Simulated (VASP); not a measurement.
# CoB2W2 (Immm) in VASP: single point with PBEsol

Aim: the single point of CoB2W2 with PBEsol.

Program: VASP 6.6.1. These are calculated values, not measurements. Logs are shortened: lines on timing, memory, paths and dates and some standing lists are left out, and cuts for length are marked.

## 1. Starting point

The structure is orthorhombic, space group Immm (No. 71). Conventional cell: a = 3.160 Å, b = 4.528 Å, c = 7.048 Å, α = 90.00°, β = 90.00°, γ = 90.00°. Around Co (site symmetry mmm) lie 4 B at 2.06 Å. B (site symmetry m2m) has 1 B at 1.87 Å and 2 Co at 2.06 Å as nearest neighbours. Around W (site symmetry mm2) lie 6 B at 2.32 to 2.49 Å and 2 Co at 2.63 Å.

## 2. Single point, PBEsol

Input file INCAR:

```
PREC = Accurate
ENCUT = 520
EDIFF = 1E-7
ISMEAR = 0
SIGMA = 0.1
LREAL = F
LASPH = T
NELM = 100
ALGO = Fast
ISIF = 2
LWAVE = F
LCHARG = F
GGA = PS
NBANDS = 30
```

Input file KPOINTS:

```
regular mesh
0
Gamma
  8 8 8
```

Input file POSCAR:

```
CoB2W2
1.0
   -1.5802338407      2.2640987204      3.5239390276
    1.5802338407     -2.2640987204      3.5239390276
    1.5802338407      2.2640987204     -3.5239390276
Co B W
1 2 2
Direct
    0.0000000000      0.0000000000      0.0000000000
    0.7067447996      0.5000000000      0.2067447996
    0.2932552004      0.5000000000      0.7932552004
    0.2988451869      0.7988451869      0.5000000000
    0.7011548131      0.2011548131      0.5000000000
```

Potentials or basis: VASP PAW PBE potentials, release 64 (Co, B, W_sv).

The run is started by

```console
cat potpaw_PBE.64/Co/POTCAR potpaw_PBE.64/B/POTCAR potpaw_PBE.64/W_sv/POTCAR > POTCAR
mpirun -np 1 vasp_std > vasp.out
```

OUTCAR:

```text
PREC = Accurate
   ENCUT = 520
   EDIFF = 1E-7
   ISMEAR = 0
   LREAL = F
   LASPH = T
   NELM = 100
   ISIF = 2
   GGA = PS

 ion  position               nearest neighbor table
   1  0.000  0.000  0.000-   3 2.06   2 2.06   3 2.06   2 2.06   4 2.63   4 2.63   5 2.63   5 2.63
                             5 2.67   4 2.67   5 2.67   4 2.67
   2  0.707  0.500  0.207-   3 1.87   1 2.06   1 2.06   4 2.32   5 2.32   5 2.32   4 2.32   5 2.49
                             4 2.49
   3  0.293  0.500  0.793-   2 1.87   1 2.06   1 2.06   4 2.32   5 2.32   4 2.32   5 2.32   4 2.49
                             5 2.49
   4  0.299  0.799  0.500-   2 2.32   3 2.32   2 2.32   3 2.32   3 2.49   2 2.49   1 2.63   1 2.63
                             1 2.67   1 2.67   5 2.84   5 2.85   5 2.85   5 2.85   5 2.85
   5  0.701  0.201  0.500-   2 2.32   3 2.32   2 2.32   3 2.32   2 2.49   3 2.49   1 2.63   1 2.63
                             1 2.67   1 2.67   4 2.84   4 2.85   4 2.85   4 2.85   4 2.85

  LATTYP: Found a body centered orthorhombic cell.
 ALAT       =     3.1604676814
 B/A-ratio  =     1.4327618243
 C/A-ratio  =     2.2300111141

  Lattice vectors:

 A1 = (  -1.5802338407,   2.2640987204,   3.5239390276)
 A2 = (   1.5802338407,  -2.2640987204,   3.5239390276)
 A3 = (   1.5802338407,   2.2640987204,  -3.5239390276)

Analysis of symmetry for initial positions (statically):
=====================================================================
 Subroutine PRICEL returns:
 Original cell was already a primitive cell.

 Routine SETGRP: Setting up the symmetry group for a
 body centered orthorhombic supercell.

 Subroutine GETGRP returns: Found  8 space group operations
 (whereof  8 operations were pure point group operations)
 out of a pool of  8 trial point group operations.

The static configuration has the point symmetry D_2h.

Analysis of symmetry for dynamics (positions and initial velocities):
=====================================================================
 Subroutine PRICEL returns:
 Original cell was already a primitive cell.

 Routine SETGRP: Setting up the symmetry group for a
 body centered orthorhombic supercell.

 Subroutine GETGRP returns: Found  8 space group operations
 (whereof  8 operations were pure point group operations)
 out of a pool of  8 trial point group operations.

The dynamic configuration has the point symmetry D_2h.

 Subroutine INISYM returns: Found  8 space group operations
 (whereof  8 operations are pure point group operations),
 and found     1 'primitive' translations

----------------------------------------------------------------------------------------

                                     Primitive cell

  volume of cell :      50.4319

  direct lattice vectors                    reciprocal lattice vectors
    -1.580233841  2.264098720  3.523939028     0.000000000  0.220838427  0.141886677
     1.580233841 -2.264098720  3.523939028     0.316408868  0.000000000  0.141886677
     1.580233841  2.264098720 -3.523939028     0.316408868  0.220838427  0.000000000

  length of vectors
     4.476765381  4.476765381  4.476765381     0.262490838  0.346765628  0.385855131

  position of ions in fractional coordinates (direct lattice)
     0.000000000  0.000000000  0.000000000
     0.706744800  0.500000000  0.206744800
     0.293255200  0.500000000  0.793255200
     0.298845187  0.798845187  0.500000000
     0.701154813  0.201154813  0.500000000

  ion indices of the primitive-cell ions
   primitive index   ion index
                 1           1
                 2           2
                 3           3
                 4           4
                 5           5

----------------------------------------------------------------------------------------

 KPOINTS: regular mesh

Automatic generation of k-mesh.
 Grid dimensions read from file:
 generate k-points for:    8    8    8

 Generating k-lattice:

  Cartesian coordinates                     Fractional coordinates (reciprocal lattice)
     0.000000000  0.027604803  0.017735835     0.125000000  0.000000000  0.000000000
     0.039551108  0.000000000  0.017735835     0.000000000  0.125000000  0.000000000
     0.039551108  0.027604803  0.000000000     0.000000000  0.000000000  0.125000000

  Length of vectors
     0.032811355  0.043345703  0.048231891

  Shift w.r.t. Gamma in fractional coordinates (k-lattice)
     0.000000000  0.000000000  0.000000000

 Subroutine IBZKPT returns following result:
 ===========================================

 Found     95 irreducible k-points:

 Following reciprocal coordinates:
            Coordinates               Weight
  0.000000  0.000000  0.000000      1.000000
  0.125000  0.000000  0.000000      4.000000
  0.250000  0.000000  0.000000      4.000000
  0.375000 -0.000000  0.000000      4.000000
  0.500000  0.000000  0.000000      2.000000
  0.000000  0.125000  0.000000      4.000000
[... 16 lines left out ...]
  0.125000  0.375000  0.000000      8.000000
  0.250000  0.375000  0.000000      8.000000
 [... further k-points ...]
   k-points           NKPTS =     95   k-points in BZ     NKDIM =     95   number of bands    NBANDS=     30
   number of dos      NEDOS =    301   number of ions     NIONS =      5
   total plane-waves  NPLWV =  46656
   dimension x,y,z NGX =    36 NGY =   36 NGZ =   36
   dimension x,y,z NGXF=    72 NGYF=   72 NGZF=   72
   ions per type =               1   2   2
   NGX,Y,Z   is equivalent  to a cutoff of  13.37, 13.37, 13.37 a.u.
   NGXF,Y,Z  is equivalent  to a cutoff of  26.74, 26.74, 26.74 a.u.
 SYSTEM =  unknown system
   PREC   = accura    normal or accurate (medium, high low for compatibility)
   ISTART =      0    job   : 0-new  1-cont  2-samecut
   ICHARG =      2    charge: 1-file 2-atom 10-const
   ISPIN  =      1    spin polarized calculation?
   LNONCOLLINEAR =      F non collinear calculations
   LSORBIT =      F    spin-orbit coupling
   LASPH  =      T    aspherical Exc in radial PAW
   ENCUT  =  520.0 eV  38.22 Ry    6.18 a.u.   8.32  8.32  8.32*2*pi/ulx,y,z
   NELM   =    100;   NELMIN=  2; NELMDL= -5     # of ELM steps
   EDIFF  = 0.1E-06   stopping-criterion for ELM
   LREAL  =      F    real-space projection
   EDIFFG = 0.1E-05   stopping-criterion for IOM
   NSW    =      0    number of steps for IOM
   IBRION =     -1    ionic relax: 0-MD 1-quasi-New 2-CG
   NFREE  =      0    steps in history (QN), initial steepest desc. (CG)
   ISIF   =      2    stress and relaxation
   ISYM   =      2    0-nonsym 1-usesym 2-fastsym
   POTIM  = 0.5000    time-step for ionic-motion
   TEBEG  =    0.0;   TEEND  =   0.0 temperature during run
   PSTRESS=    0.0 pullay stress
   NELECT =      43.0000    total number of electrons
   NUPDOWN=      -1.0000    fix difference up-down
   EMIN   =  10.00;   EMAX   =-10.00  energy-range for DOS
   EFERMI =   0.00;   METHOD = LEGACY
   ISMEAR =     0;   SIGMA  =   0.10  broadening in eV -4-tet -1-fermi 0-gaus
   EFERMI_NEDOS =   21; number of points for ismear=-14 and -15
   IALGO  =     68    algorithm
   IMIX   =      4    mixing-type and parameters
     AMIX     =   0.40;   BMIX     =  1.00
     AMIX_MAG =   1.60;   BMIX_MAG =  1.00
  volume/ion in A,a.u.               =      10.09        68.07
  Fermi-wavevector in a.u.,A,eV,Ry     =   1.552373  2.933559 32.788143  2.409860
  Thomas-Fermi vector in A             =   2.656757
   LORBIT       =      0    0 simple, 1 ext, 2 COOP (PROOUT), +10 PAW based schemes
   GGA     = PS    functional components
   LHFCALC =     F    Hartree Fock is set to
   AEXX    =    0.0000 exact exchange contribution
   IVDW    =     0    specifies the selected vdW correction
   LEPSILON=     F    determine dielectric tensor
   LRPA    =     F    only Hartree local field effects (RPA)
 non-spin polarized calculation
 RMM-DIIS sequential band-by-band and
 Gauss-broadening in eV      SIGMA  =   0.10
  energy-cutoff  :      520.00
  volume of cell :       50.43
 maximum number of plane-waves:      1378
 NGX is ok and might be reduce to    36
   NGX = 17   NGY = 17   NGZ = 17

 number of electron      42.9999998 magnetization

 Free energy of the ion-electron system (eV)
  ---------------------------------------------------
  ext. energy  EPLUGINS =         0.00000000
  ---------------------------------------------------
  free energy    TOTEN  =       -52.06219770 eV

  energy without entropy =      -52.05068153  energy(sigma->0) =      -52.05643961

 E-fermi :  11.7158     XC(G=0): -13.9879

 val. band max:       11.7143150349   @ k =   0.3750  -0.0000   0.0000
 cond. band min:      11.7163718726   @ k =  -0.3750   0.3750   0.1250
 fundamental gap:      0.0020568377
 Fermi energy:        11.7158383876

 k-point     1 :       0.0000    0.0000    0.0000
  band No.  band energies     occupation
      1     -62.5432      2.00000
      2     -62.4485      2.00000
      3     -27.0899      2.00000
      4     -26.9838      2.00000
      5     -26.7593      2.00000
      6     -26.6895      2.00000
[... 22 lines left out ...]
     29      18.2535      0.00000
     30      19.5184      0.00000

 k-point     2 :       0.1250    0.0000    0.0000
  band No.  band energies     occupation
      1     -62.5397      2.00000
      2     -62.4519      2.00000
      3     -27.0714      2.00000
      4     -26.9914      2.00000
      5     -26.7502      2.00000
      6     -26.6798      2.00000
[... 22 lines left out ...]
     29      18.3186      0.00000
     30      18.6249      0.00000

 k-point     3 :       0.2500    0.0000    0.0000
  band No.  band energies     occupation
      1     -62.5300      2.00000
      2     -62.4616      2.00000
      3     -27.0452      2.00000
      4     -26.9809      2.00000
      5     -26.7244      2.00000
      6     -26.6609      2.00000
[... 22 lines left out ...]
     29      17.7848      0.00000
     30      18.4978      0.00000

 k-point     4 :       0.3750   -0.0000    0.0000
  band No.  band energies     occupation
      1     -62.5162      2.00000
      2     -62.4755      2.00000
      3     -27.0556      2.00000
      4     -26.9102      2.00000
      5     -26.6866      2.00000
      6     -26.6553      2.00000
[... 616 lines left out ...]
     29      17.6395      0.00000
     30      19.4681      0.00000

 k-point    23 :       0.1250    0.3750    0.0000
  band No.  band energies     occupation
      1     -62.5044      2.00000
      2     -62.4713      2.00000
      3     -27.0390      2.00000
      4     -26.9716      2.00000
      5     -26.8587      2.00000
      6     -26.7439      2.00000
[... 22 lines left out ...]
     29      17.5464      0.00000
     30      19.7933      0.00000

 k-point    24 :       0.2500    0.3750    0.0000
  band No.  band energies     occupation
      1     -62.4991      2.00000
      2     -62.4766      2.00000
      3     -27.0739      2.00000
      4     -27.0101      2.00000
      5     -26.9298      2.00000
      6     -26.6652      2.00000
[... 22 lines left out ...]
     29      17.7376      0.00000
     30      19.8740      0.00000

 [... further k-points ...]
[... 5 lines left out ...]
  --------------------------------------------------------------------------------------
  -------------------------------------------------------------------------------------
  Total        0.1721785      0.1067044      0.1016012     -0.0000000      0.0000000      0.0000000
  in kB        5.4699619      3.3899059      3.2277814     -0.0000000      0.0000000      0.0000000
  external PRESSURE =       4.0292164 kB  Pullay stress =       0.0000000 kB

 VOLUME and BASIS-vectors are now :
 -----------------------------------------------------------------------------
  energy-cutoff  :      520.00
  volume of cell :       50.43
      direct lattice vectors                 reciprocal lattice vectors
    -1.580233841  2.264098720  3.523939028     0.000000000  0.220838427  0.141886677
     1.580233841 -2.264098720  3.523939028     0.316408868  0.000000000  0.141886677
     1.580233841  2.264098720 -3.523939028     0.316408868  0.220838427  0.000000000

 POSITION                                       TOTAL-FORCE (eV/Angst)
 -----------------------------------------------------------------------------------
      0.00000      0.00000      0.00000        -0.000000     -0.000000      0.000000
      0.00000      0.93618      3.52394        -0.000000      0.036750      0.000000
      1.58023      1.32792      0.00000        -0.000000     -0.036750      0.000000
      1.58023      0.00000      2.10622         0.000000     -0.000000     -0.032707
      0.00000      2.26410      1.41771        -0.000000     -0.000000      0.032707
 -----------------------------------------------------------------------------------
    total drift:                                0.000000      0.000000     -0.000000

  FREE ENERGIE OF THE ION-ELECTRON SYSTEM (eV)
  ---------------------------------------------------
  free  energy   TOTEN  =       -52.0621977013 eV

  energy  without entropy=      -52.0506815267  energy(sigma->0) =      -52.05643961
```

It took 2.6 min on 1 thread of Intel Xeon Platinum 8488C (Sapphire Rapids), shared host; peak memory 0.3 GiB.

What came out:

| Property | Result |
| --- | --- |
| Free energy | -52.0622 eV |
| Pressure | 0.4 GPa |
| Largest force | 0.037 eV/Å |
| Band gap on the k mesh | none (metal or under the smearing width) |

Forces on the atoms (eV/Å):
```
Co   0.000  0.000  0.000
B    0.000  0.037  0.000
B    0.000 -0.037  0.000
W    0.000  0.000 -0.033
W    0.000  0.000  0.033
```

Stress tensor (GPa, compression positive):
```
0.55 0.00 0.00
0.00 0.34 0.00
0.00 0.00 0.32
```

Caveat: the PAW data sets were made with another functional, which shifts forces and pressure a little.
